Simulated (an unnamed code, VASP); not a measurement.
# AlN: VASP beside the unnamed code

Wanted: the spread between two codes on one cell, functional and k mesh. The cell is taken from a series of runs on this material, whose earlier steps may have relaxed, scaled, displaced or heated it; both programs get it as it stands.

Main program and level: unnamed code; plane waves, with VASP 6.6.1 beside it; PBE.

## 1. Set-up

The structure is tetragonal, space group I-4m2 (No. 119). Conventional cell: a = 3.206 Å, b = 3.206 Å, c = 4.252 Å, α = 90.00°, β = 90.00°, γ = 90.00°. Nearest to N lie 4 Al at 1.92 Å. Nearest to Al lie 4 N at 1.92 Å. Farther neighbours and most contacts between anions are not listed.

Structure file:

```cif
data_structure
_symmetry_space_group_name_H-M 'P 1'
_symmetry_Int_Tables_number 1
_cell_length_a 3.1080
_cell_length_b 3.1080
_cell_length_c 3.2064
_cell_angle_alpha 58.947
_cell_angle_beta 58.947
_cell_angle_gamma 62.106
_cell_volume 21.86
loop_
_atom_site_label
_atom_site_type_symbol
_atom_site_fract_x
_atom_site_fract_y
_atom_site_fract_z
_atom_site_occupancy
N1 N 0.25000 0.25000 0.25000 1
Al2 Al 0.00000 0.00000 0.00000 1
```

## 2. VASP: zone-centre phonons, PBE, pair 1

Second derivatives magnify differences that forces hide, and they need a tight electronic threshold.

Lines of VASP's logs that name or quote its potential files are left out.

Contents of INCAR:

```
SYSTEM = AlN
PREC = Accurate
ENCUT = 600
EDIFF = 1E-08
NELM = 120
ISMEAR = 0
SIGMA = 0.01
LREAL = .FALSE.
ALGO = Normal
GGA = PE
NBANDS = 10
LORBIT = 11
LWAVE = .FALSE.
LCHARG = .FALSE.
ISIF = 2
IBRION = 8
LEPSILON = .TRUE.
LASPH = .TRUE.
GGA_COMPAT = .FALSE.
EFERMI = MIDGAP
KPAR = 2
```

Contents of POSCAR:

```
AlN
1.0
    0.0000000000      2.2672959721      2.1258675963
    2.2672959721      0.0000000000      2.1258675963
    2.2672959721      2.2672959721      0.0000000000
N Al
1 1
Direct
    0.2500000000      0.2500000000      0.2500000000
    0.0000000000      0.0000000000      0.0000000000
```

Contents of KPOINTS:

```
Automatic mesh
0
Gamma
12 12 12
0 0 0
```

Potentials, in the order of the species: N and Al (PBE family, release 64).

The run is started by

```console
> mpirun -np 2 vasp_std
```

Numbers of over 12 decimals in the logs are rounded to 6 here.

The log of the run:

```text
[banner, memory and clock lines left out]
running    2 mpi-ranks, on    1 nodes
 distrk:  each k-point on    1 cores,    2 groups
 distr:  one band on    1 cores,    1 groups

 POSCAR found type information on POSCAR N Al
 POSCAR found :  2 types and       2 ions
 LDA part: xc-table for (Slater+PW92), standard interpolation
 POSCAR, INCAR and KPOINTS ok, starting setup
 FFT: planning ... GRIDC
 FFT: planning ... GRID_SOFT
 FFT: planning ... GRID
 WAVECAR not read
 entering main loop
       N       E                     dE             d eps       ncg     rms          rms(c)
DAV:   1     0.148411733245E+02    0.14841E+02   -0.42176E+03  3276   0.753E+02
DAV:   2    -0.159657316347E+02   -0.30807E+02   -0.29331E+02  4000   0.155E+02
DAV:   3    -0.171010333231E+02   -0.11353E+01   -0.11336E+01  3914   0.306E+01
DAV:   4    -0.171070453640E+02   -0.60120E-02   -0.60115E-02  3714   0.228E+00
DAV:   5    -0.171071216420E+02   -0.76278E-04   -0.76277E-04  3786   0.252E-01    0.838E+00
DAV:   6    -0.148281137276E+02    0.22790E+01   -0.12478E+01  3916   0.197E+01    0.280E+00
DAV:   7    -0.148251949000E+02    0.29188E-02   -0.13141E-01  3514   0.317E+00    0.196E+00
DAV:   8    -0.148197193866E+02    0.54755E-02   -0.26998E-02  3398   0.185E+00    0.540E-01
DAV:   9    -0.148185929186E+02    0.11265E-02   -0.29112E-03  3748   0.377E-01    0.225E-01
DAV:  10    -0.148186550745E+02   -0.62156E-04   -0.53658E-04  3616   0.160E-01    0.273E-02
DAV:  11    -0.148186566601E+02   -0.15856E-05   -0.21983E-05  3706   0.320E-02    0.155E-02
DAV:  12    -0.148186566303E+02    0.29790E-07   -0.12582E-06  3602   0.974E-03    0.171E-03
DAV:  13    -0.148186566243E+02    0.59733E-08   -0.16320E-07  3756   0.240E-03    0.102E-03
DAV:  14    -0.148186566370E+02   -0.12736E-07   -0.16342E-08  2316   0.988E-04    0.326E-04
DAV:  15    -0.148186566394E+02   -0.23381E-08   -0.28681E-09  1780   0.396E-04
   1 F= -.14818657E+02 E0= -.14818657E+02  d E =0.000000E+00
 Linear response reoptimize wavefunctions to high precision
DAV:   1    -0.148186566381E+02    0.13270E-08   -0.19273E-10  1966   0.163E-04
DAV:   2    -0.148186566381E+02   -0.32969E-11   -0.10952E-11  1752   0.330E-05
 Linear response G [H, r] |phi>, progress :
  Direction:   1
       N       E                     dE             d eps       ncg     rms
RMM:   1    -0.330702945852E+02   -0.33070E+02    0.17736E+01  7973   0.522E+01
RMM:   2    -0.301392200222E+02    0.29311E+01   -0.11460E+00  5292   0.104E+01
RMM:   3    -0.301589357352E+02   -0.19716E-01   -0.54252E-03  5366   0.106E+00
RMM:   4    -0.301602601406E+02   -0.13244E-02   -0.46490E-05  5544   0.135E-01
RMM:   5    -0.301603021508E+02   -0.42010E-04   -0.19371E-04  5660   0.210E-02
RMM:   6    -0.301603042309E+02   -0.20800E-05   -0.20727E-04  5868   0.337E-03
RMM:   7    -0.301603048398E+02   -0.60897E-06   -0.21353E-04  5839   0.756E-04
RMM:   8    -0.301603046746E+02    0.16522E-06   -0.21398E-04  5413   0.287E-04
RMM:   9    -0.301603043308E+02    0.34384E-06   -0.20636E-04  4357   0.223E-04
RMM:  10    -0.301603040925E+02    0.23825E-06   -0.20587E-04  3860   0.221E-04
RMM:  11    -0.301603002754E+02    0.38171E-05   -0.18676E-04  3313   0.222E-04
RMM:  12    -0.301602947807E+02    0.54948E-05   -0.10316E-04  2683   0.221E-04
 Linear response G [H, r] |phi>, progress :
  Direction:   2
       N       E                     dE             d eps       ncg     rms
RMM:   1    -0.296941259414E+02   -0.29694E+02    0.40761E+01  7933   0.512E+01
RMM:   2    -0.281427545372E+02    0.15514E+01   -0.10358E+00  5266   0.991E+00
RMM:   3    -0.281647373920E+02   -0.21983E-01   -0.44688E-03  5336   0.102E+00
RMM:   4    -0.281660440151E+02   -0.13066E-02    0.18761E-04  5529   0.130E-01
RMM:   5    -0.281660855914E+02   -0.41576E-04    0.29372E-05  5645   0.201E-02
RMM:   6    -0.281660877703E+02   -0.21789E-05    0.14380E-05  5864   0.323E-03
RMM:   7    -0.281660890360E+02   -0.12657E-05    0.17574E-06  5790   0.705E-04
RMM:   8    -0.281660890298E+02    0.62074E-08   -0.84774E-07  5358   0.255E-04
RMM:   9    -0.281660891860E+02   -0.15618E-06    0.11656E-07  4258   0.193E-04
RMM:  10    -0.281660891903E+02   -0.43373E-08   -0.61548E-07  3911   0.192E-04
RMM:  11    -0.281660891926E+02   -0.22638E-08   -0.43909E-06  3380   0.192E-04
RMM:  12    -0.281660891946E+02   -0.20189E-08   -0.37240E-06  2740   0.192E-04
 Linear response G [H, r] |phi>, progress :
  Direction:   3
       N       E                     dE             d eps       ncg     rms
RMM:   1    -0.314825422017E+02   -0.31483E+02    0.29574E+01  7774   0.520E+01
RMM:   2    -0.291691302329E+02    0.23134E+01   -0.11581E+00  5251   0.102E+01
RMM:   3    -0.291822009952E+02   -0.13071E-01   -0.15062E-02  5320   0.103E+00
RMM:   4    -0.291825207605E+02   -0.31977E-03   -0.22706E-04  5582   0.130E-01
RMM:   5    -0.291825243241E+02   -0.35637E-05   -0.58725E-06  5664   0.198E-02
RMM:   6    -0.291825244694E+02   -0.14526E-06   -0.30714E-07  5882   0.321E-03
[...]
Linear response to external field (no local field effect), progress :
  Direction:   2
       N       E                     dE             d eps       ncg     rms          rms(c)
RMM:   1    -0.201424301894E+00   -0.20142E+00   -0.70134E-01  7363   0.221E+00
RMM:   2    -0.206307642668E+00   -0.48833E-02   -0.18828E-03  5298   0.310E-01
[...]
RMM:   6    -0.244847207941E+00   -0.17993E-03   -0.16197E-06 16379   0.107E-02    0.478E-03
RMM:   7    -0.244990601850E+00   -0.14339E-03   -0.61357E-07 16002   0.664E-03    0.359E-04
RMM:   8    -0.244989817546E+00    0.78430E-06   -0.21953E-09 16702   0.522E-04    0.122E-04
RMM:   9    -0.244990499024E+00   -0.68148E-06   -0.87826E-12 15566   0.288E-04    0.165E-05
RMM:  10    -0.244990665578E+00   -0.16655E-06    0.66503E-10 11119   0.381E-05    0.534E-06
 change of polarisation eV/A/(eV/A) component  2 :     0.044     0.444     0.005
 dielectric tensor                  component  2 :     0.366     4.674     0.043
 Linear response to external field, progress :
  Direction:   3
       N       E                     dE             d eps       ncg     rms          rms(c)
RMM:   1    -0.228220184554E+00   -0.22822E+00   -0.86035E-01 12440   0.230E+00
RMM:   2    -0.234149011422E+00   -0.59288E-02   -0.22191E-03  9067   0.330E-01    0.711E-01
RMM:   3    -0.231385949051E+00    0.27631E-02   -0.28845E-03  8795   0.368E-01    0.435E-01
RMM:   4    -0.246328451765E+00   -0.14943E-01   -0.48398E-03  9193   0.487E-01    0.619E-02
RMM:   5    -0.248779759983E+00   -0.24513E-02   -0.89861E-05  9232   0.771E-02    0.115E-02
RMM:   6    -0.248948621773E+00   -0.16886E-03   -0.16210E-06  9548   0.106E-02    0.469E-03
RMM:   7    -0.249098808810E+00   -0.15019E-03   -0.63866E-07  9341   0.670E-03    0.359E-04
RMM:   8    -0.249097829747E+00    0.97906E-06   -0.36882E-09  9741   0.490E-04    0.120E-04
RMM:   9    -0.249098492250E+00   -0.66250E-06   -0.12346E-09  8924   0.288E-04    0.124E-05
RMM:  10    -0.249098574076E+00   -0.81826E-07    0.14123E-09  6105   0.374E-05    0.561E-06
 change of polarisation eV/A/(eV/A) component  3 :     0.104     0.022     0.451
 dielectric tensor                  component  3 :     0.865     0.184     4.737
 Linear response DOF=           4
 Linear response progress:
  Degree of freedom:   1/  4
       N       E                     dE             d eps       ncg     rms          rms(c)
RMM:   1    -0.233023516660E+00   -0.23302E+00    0.22944E-01 19042   0.331E+00
RMM:   2    -0.234372024432E+00   -0.13485E-02   -0.23060E-03 14601   0.455E-01    0.168E-01
RMM:   3    -0.235367496869E+00   -0.99547E-03   -0.62270E-04 14145   0.178E-01    0.842E-02
RMM:   4    -0.237242556936E+00   -0.18751E-02   -0.54647E-04 14086   0.163E-01    0.230E-02
RMM:   5    -0.237267260155E+00   -0.24703E-04   -0.18123E-05 15846   0.391E-02    0.264E-03
RMM:   6    -0.237281844062E+00   -0.14584E-04   -0.19633E-07 16346   0.362E-03    0.111E-03
RMM:   7    -0.237276480749E+00    0.53633E-05   -0.33138E-08 16039   0.158E-03    0.843E-05
RMM:   8    -0.237275619002E+00    0.86175E-06   -0.18376E-09 16596   0.184E-04    0.500E-05
RMM:   9    -0.237275648419E+00   -0.29417E-07   -0.17950E-09 16511   0.898E-05    0.453E-06
RMM:  10    -0.237275658259E+00   -0.98394E-08   -0.16382E-09 17601   0.212E-05    0.267E-06
 first order change of Fermi-energy   0.69323E-04
 force on displaced ion       1 direction 1 : -12.966  -0.000   0.000
 Born effective charge ion    1 direction 1 :  -2.564   0.000   0.000
 Linear response progress:
  Degree of freedom:   2/  4
       N       E                     dE             d eps       ncg     rms          rms(c)
RMM:   1    -0.232993661911E+00   -0.23299E+00    0.21229E-01 11044   0.328E+00
RMM:   2    -0.234253828820E+00   -0.12602E-02   -0.22538E-03  8644   0.444E-01    0.163E-01
RMM:   3    -0.235287291805E+00   -0.10335E-02   -0.57686E-04  8319   0.172E-01    0.821E-02
RMM:   4    -0.237143057591E+00   -0.18558E-02   -0.50226E-04  8154   0.157E-01    0.232E-02
RMM:   5    -0.237183561528E+00   -0.40504E-04   -0.16351E-05  9303   0.376E-02    0.268E-03
RMM:   6    -0.237197009076E+00   -0.13448E-04   -0.18055E-07  9472   0.352E-03    0.108E-03
RMM:   7    -0.237191594737E+00    0.54143E-05   -0.30758E-08  9380   0.157E-03    0.832E-05
RMM:   8    -0.237190595011E+00    0.99973E-06   -0.21144E-09  9704   0.183E-04    0.473E-05
RMM:   9    -0.237190598908E+00   -0.38965E-08   -0.19474E-09  9672   0.845E-05    0.457E-06
 first order change of Fermi-energy   0.79522E-03
 force on displaced ion       1 direction 3 :   0.000   0.000 -11.891
 Born effective charge ion    1 direction 3 :   0.000   0.000  -2.522
 Linear response progress:
  Degree of freedom:   3/  4
       N       E                     dE             d eps       ncg     rms          rms(c)
RMM:   1    -0.589500454604E-02   -0.58950E-02   -0.29656E-03 23339   0.722E-01
RMM:   2    -0.527518131473E-02    0.61982E-03   -0.32752E-04 14741   0.162E-01    0.807E-02
RMM:   3    -0.518873239152E-02    0.86449E-04   -0.56288E-05 15386   0.525E-02    0.450E-02
RMM:   4    -0.519686945396E-02   -0.81371E-05   -0.49362E-05 15153   0.520E-02    0.819E-03
RMM:   5    -0.519333939682E-02    0.35301E-05   -0.20786E-06 15543   0.127E-02    0.943E-04
RMM:   6    -0.519151903932E-02    0.18204E-05   -0.59141E-08 16058   0.161E-03    0.456E-04
RMM:   7    -0.518988974324E-02    0.16293E-05   -0.16173E-08 15835   0.776E-04    0.523E-05
RMM:   8    -0.518989407090E-02   -0.43277E-08   -0.32023E-09 16248   0.828E-05    0.283E-05
 first order change of Fermi-energy   0.23633E-05
 force on displaced ion       2 direction 1 : -12.963  -0.000   0.000
 Born effective charge ion    2 direction 1 :   2.564   0.000   0.000
 Linear response progress:
  Degree of freedom:   4/  4
       N       E                     dE             d eps       ncg     rms          rms(c)
RMM:   1    -0.555510913820E-02   -0.55551E-02   -0.50921E-03 13155   0.671E-01
RMM:   2    -0.498115882236E-02    0.57395E-03   -0.30184E-04  8623   0.154E-01    0.767E-02
RMM:   3    -0.489114561187E-02    0.90013E-04   -0.42891E-05  8940   0.495E-02    0.433E-02
RMM:   4    -0.488061308871E-02    0.10533E-04   -0.41938E-05  8819   0.503E-02    0.777E-03
RMM:   5    -0.487319997602E-02    0.74131E-05   -0.19397E-06  9058   0.126E-02    0.954E-04
RMM:   6    -0.487088343185E-02    0.23165E-05   -0.37502E-08  9290   0.163E-03    0.483E-04
RMM:   7    -0.486914998757E-02    0.17334E-05   -0.12044E-08  9157   0.812E-04    0.604E-05
RMM:   8    -0.486914256832E-02    0.74193E-08   -0.14349E-10  9447   0.890E-05    0.346E-05
 first order change of Fermi-energy   0.14221E-03
 force on displaced ion       2 direction 3 :   0.000   0.000 -11.891
 Born effective charge ion    2 direction 3 :   0.000   0.000   2.523
 Born effective charges drift removed
 Linear response finished
```

From OUTCAR (step 2):

```text
ion  position               nearest neighbor table
   1  0.250  0.250  0.250-   2 1.92   2 1.92   2 1.92   2 1.92
   2  0.000  0.000  0.000-   1 1.92   1 1.92   1 1.92   1 1.92

  LATTYP: Found a body centered tetragonal cell.
 ALAT       =     3.2064407137
 C/A-ratio  =     1.3259983802

 Subroutine GETGRP returns: Found  8 space group operations
 (whereof  8 operations were pure point group operations)

The static configuration has the point symmetry D_2d.

 Found    163 irreducible k-points:

   k-points           NKPTS =    163   k-points in BZ     NKDIM =    163   number of bands    NBANDS=     10

   dimension x,y,z NGX =    28 NGY =   28 NGZ =   28
   dimension x,y,z NGXF=    56 NGYF=   56 NGZF=   56

   ENCUT  =  600.0 eV  44.10 Ry    6.64 a.u.   6.21  6.21  6.40*2*pi/ulx,y,z

   NELECT =       8.0000    total number of electrons

 k-points in reciprocal lattice and weights: Automatic mesh
   0.00000000  0.00000000  0.00000000       0.001
   0.08333333 -0.00000000  0.00000000       0.005
   0.16666667 -0.00000000  0.00000000       0.005
   0.25000000  0.00000000  0.00000000       0.005
   0.33333333  0.00000000  0.00000000       0.005
   0.41666667  0.00000000  0.00000000       0.005
   0.50000000  0.00000000  0.00000000       0.002
   0.08333333  0.08333333  0.00000000       0.001
   0.16666667  0.08333333  0.00000000       0.005
[...]
-0.33333333  0.16666667  0.50000000       0.002
  -0.25000000  0.25000000  0.50000000       0.001

 average (electrostatic) potential at core
       1 -60.4582       2 -72.2847

  Total       -1.0205007     -1.0205007     -0.0384971      0.0000000      0.0000000      0.0000000
  in kB      -74.8068330    -74.8068330     -2.8219896      0.0000000      0.0000000      0.0000000
  external PRESSURE =     -50.8118852 kB  Pullay stress =       0.0000000 kB

  energy-cutoff  :      600.00
  volume of cell :       21.86
      direct lattice vectors                 reciprocal lattice vectors
     0.000000000  2.267295972  2.125867596    -0.220527009  0.220527009  0.235198091
     2.267295972  0.000000000  2.125867596     0.220527009 -0.220527009  0.235198091
     2.267295972  2.267295972  0.000000000     0.220527009  0.220527009 -0.235198091

 POSITION                                       TOTAL-FORCE (eV/Angst)
 -----------------------------------------------------------------------------------
      1.13365      1.13365      1.06293        -0.000000     -0.000000      0.000000
      0.00000      0.00000      0.00000         0.000000      0.000000      0.000000
 -----------------------------------------------------------------------------------
    total drift:                                0.000000      0.000000     -0.000000

 MACROSCOPIC STATIC DIELECTRIC TENSOR (including local field effects in DFT)
 ------------------------------------------------------
           4.674203    -0.000000     0.000000
          -0.000000     4.674203     0.000000
           0.000000    -0.000000     4.737484
 ------------------------------------------------------

 PIEZOELECTRIC TENSOR (including local field effects)  for field in x, y, z        (C/m^2)
          XX          YY          ZZ          XY          YZ          ZX
  --------------------------------------------------------------------------------
  x     0.00000     0.00000     0.00000     0.00000    -0.63392     0.00000
  y     0.00000     0.00000     0.00000     0.00000     0.00000    -0.63392
  z     0.00000     0.00000     0.00000    -0.63660     0.00000     0.00000

 BORN EFFECTIVE CHARGES (including local field effects) (in |e|, cummulative output)
 ---------------------------------------------------------------------------------
 ion    1
    1    -2.56411     0.00000     0.00000
    2     0.00000    -2.56411     0.00000
    3     0.00000     0.00000    -2.52228
 ion    2
    1     2.56411     0.00000    -0.00000
    2     0.00000     2.56411    -0.00000
    3     0.00000     0.00000     2.52228

 Eigenvectors and eigenvalues of the dynamical matrix
 ----------------------------------------------------

   1 f  =   18.540749 THz   116.494960 2PiTHz  618.452805 cm-1    76.678341 meV
             X         Y         Z           dx          dy          dz
      1.133648  1.133648  1.062934     0.000000    0.811432    0.000000
      0.000000  0.000000  0.000000     0.000000   -0.584447    0.000000

   2 f  =   18.540749 THz   116.494960 2PiTHz  618.452805 cm-1    76.678341 meV
             X         Y         Z           dx          dy          dz
      1.133648  1.133648  1.062934     0.811432    0.000000    0.000000
      0.000000  0.000000  0.000000    -0.584447    0.000000    0.000000

   3 f  =   17.756338 THz   111.566361 2PiTHz  592.287679 cm-1    73.434280 meV
             X         Y         Z           dx          dy          dz
      1.133648  1.133648  1.062934     0.000000    0.000000    0.811397
      0.000000  0.000000  0.000000     0.000000    0.000000   -0.584495

   4 f/i=    0.000067 THz     0.000424 2PiTHz    0.002249 cm-1     0.000279 meV
             X         Y         Z           dx          dy          dz
      1.133648  1.133648  1.062934     0.000000    0.000000   -0.584495
      0.000000  0.000000  0.000000     0.000000    0.000000   -0.811397

   5 f/i=    0.001171 THz     0.007360 2PiTHz    0.039074 cm-1     0.004845 meV
             X         Y         Z           dx          dy          dz
      1.133648  1.133648  1.062934     0.000000   -0.584447    0.000000
      0.000000  0.000000  0.000000     0.000000   -0.811432    0.000000

   6 f/i=    0.001171 THz     0.007360 2PiTHz    0.039074 cm-1     0.004845 meV
             X         Y         Z           dx          dy          dz
      1.133648  1.133648  1.062934    -0.584447    0.000000    0.000000
      0.000000  0.000000  0.000000    -0.811432    0.000000    0.000000

 MACROSCOPIC STATIC DIELECTRIC TENSOR IONIC CONTRIBUTION
 ------------------------------------------------------
           4.198525     0.000000    -0.000000
           0.000000     4.198525    -0.000000
          -0.000000    -0.000000     4.429352
 ------------------------------------------------------

 ELASTIC MODULI CONTR FROM IONIC RELAXATION (kBar)
 Direction    XX          YY          ZZ          XY          YZ          ZX
 --------------------------------------------------------------------------------
 XX           0.0000      0.0000      0.0000      0.0000      0.0000      0.0000
 YY           0.0000      0.0000      0.0000      0.0000      0.0000      0.0000
 ZZ           0.0000      0.0000      0.0000      0.0000      0.0000      0.0000
 XY           0.0000      0.0000      0.0000   -269.3519      0.0000      0.0000
 YZ           0.0000      0.0000      0.0000      0.0000   -231.1306      0.0000
 ZX           0.0000      0.0000      0.0000      0.0000      0.0000   -228.2152
 --------------------------------------------------------------------------------

 PIEZOELECTRIC TENSOR IONIC CONTR  for field in x, y, z        (C/m^2)
          XX          YY          ZZ          XY          YZ          ZX
  --------------------------------------------------------------------------------
  x     0.00000     0.00000     0.00000    -0.00000     0.92694     0.00000
  y     0.00000     0.00000     0.00000    -0.00000     0.00000     0.92107
  z     0.00000     0.00000     0.00000     1.02779     0.00000     0.00000
```

[end of part 1 of 2]

[Lines on the potential files, build, host, timing and source positions are cut from VASP's logs without a mark.]

[Logs are printed without paths, hosts, clocks, repeated set-up lines and the standing remarks that a program may print on its own settings, such as how far it seeks lower states.]

[Hosts, paths, dates, database ids (printed as entryN), source tags and the programs' standing remarks are cut or masked in the printed files.]

[VASP runs that did not converge can be left out without a line of their own.]
